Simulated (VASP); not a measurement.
## Cu3Pd: equation of state with PBEsol

The system is Cu3Pd.

```
Pd Cu
1.0
     3.69700    0.00000    0.00000
     0.00000    3.69700    0.00000
     0.00000    0.00000    3.65900
Pd Cu
1 3
Direct
  0.00000 0.00000 0.00000
  0.50000 0.50000 0.00000
  0.50000 0.00000 0.50000
  0.00000 0.50000 0.50000
```

* Program: VASP 6.6.1
* Task: equation of state
* Functional: PBEsol
* Potentials or basis: VASP PAW PBE potentials, release 64 (Pd, Cu)
* Cutoff: 520 eV
* k mesh: 7 × 7 × 7
* Occupations: fermi-dirac, width 0.05 eV
* Spin: no spin polarisation

```yaml
Equilibrium_volume: 12.25 Å³/atom
Bulk_modulus_at_fixed_shape_and_positions: 175 GPa
Pressure_derivative_of_the_bulk_modulus: 5.1
```

Energy against volume, from the lowest point:
```tsv
volume (Å³/atom)	energy (meV/atom)
11.752	12.00
12.003	2.85
12.253	0.00
12.503	2.72
12.753	10.36
13.003	22.34
13.253	38.13
```

All runs of the series together: 4.7 min on 1 thread of Intel(R) Xeon(R) Platinum 8488C (Sapphire Rapids), on a shared host.

Caveat: the cell was scaled at fixed shape and fractional positions, which overstates the stiffness of a crystal with free parameters, most of all of layers and chains; the PAW data sets were made with another functional, which shifts forces and pressure a little.
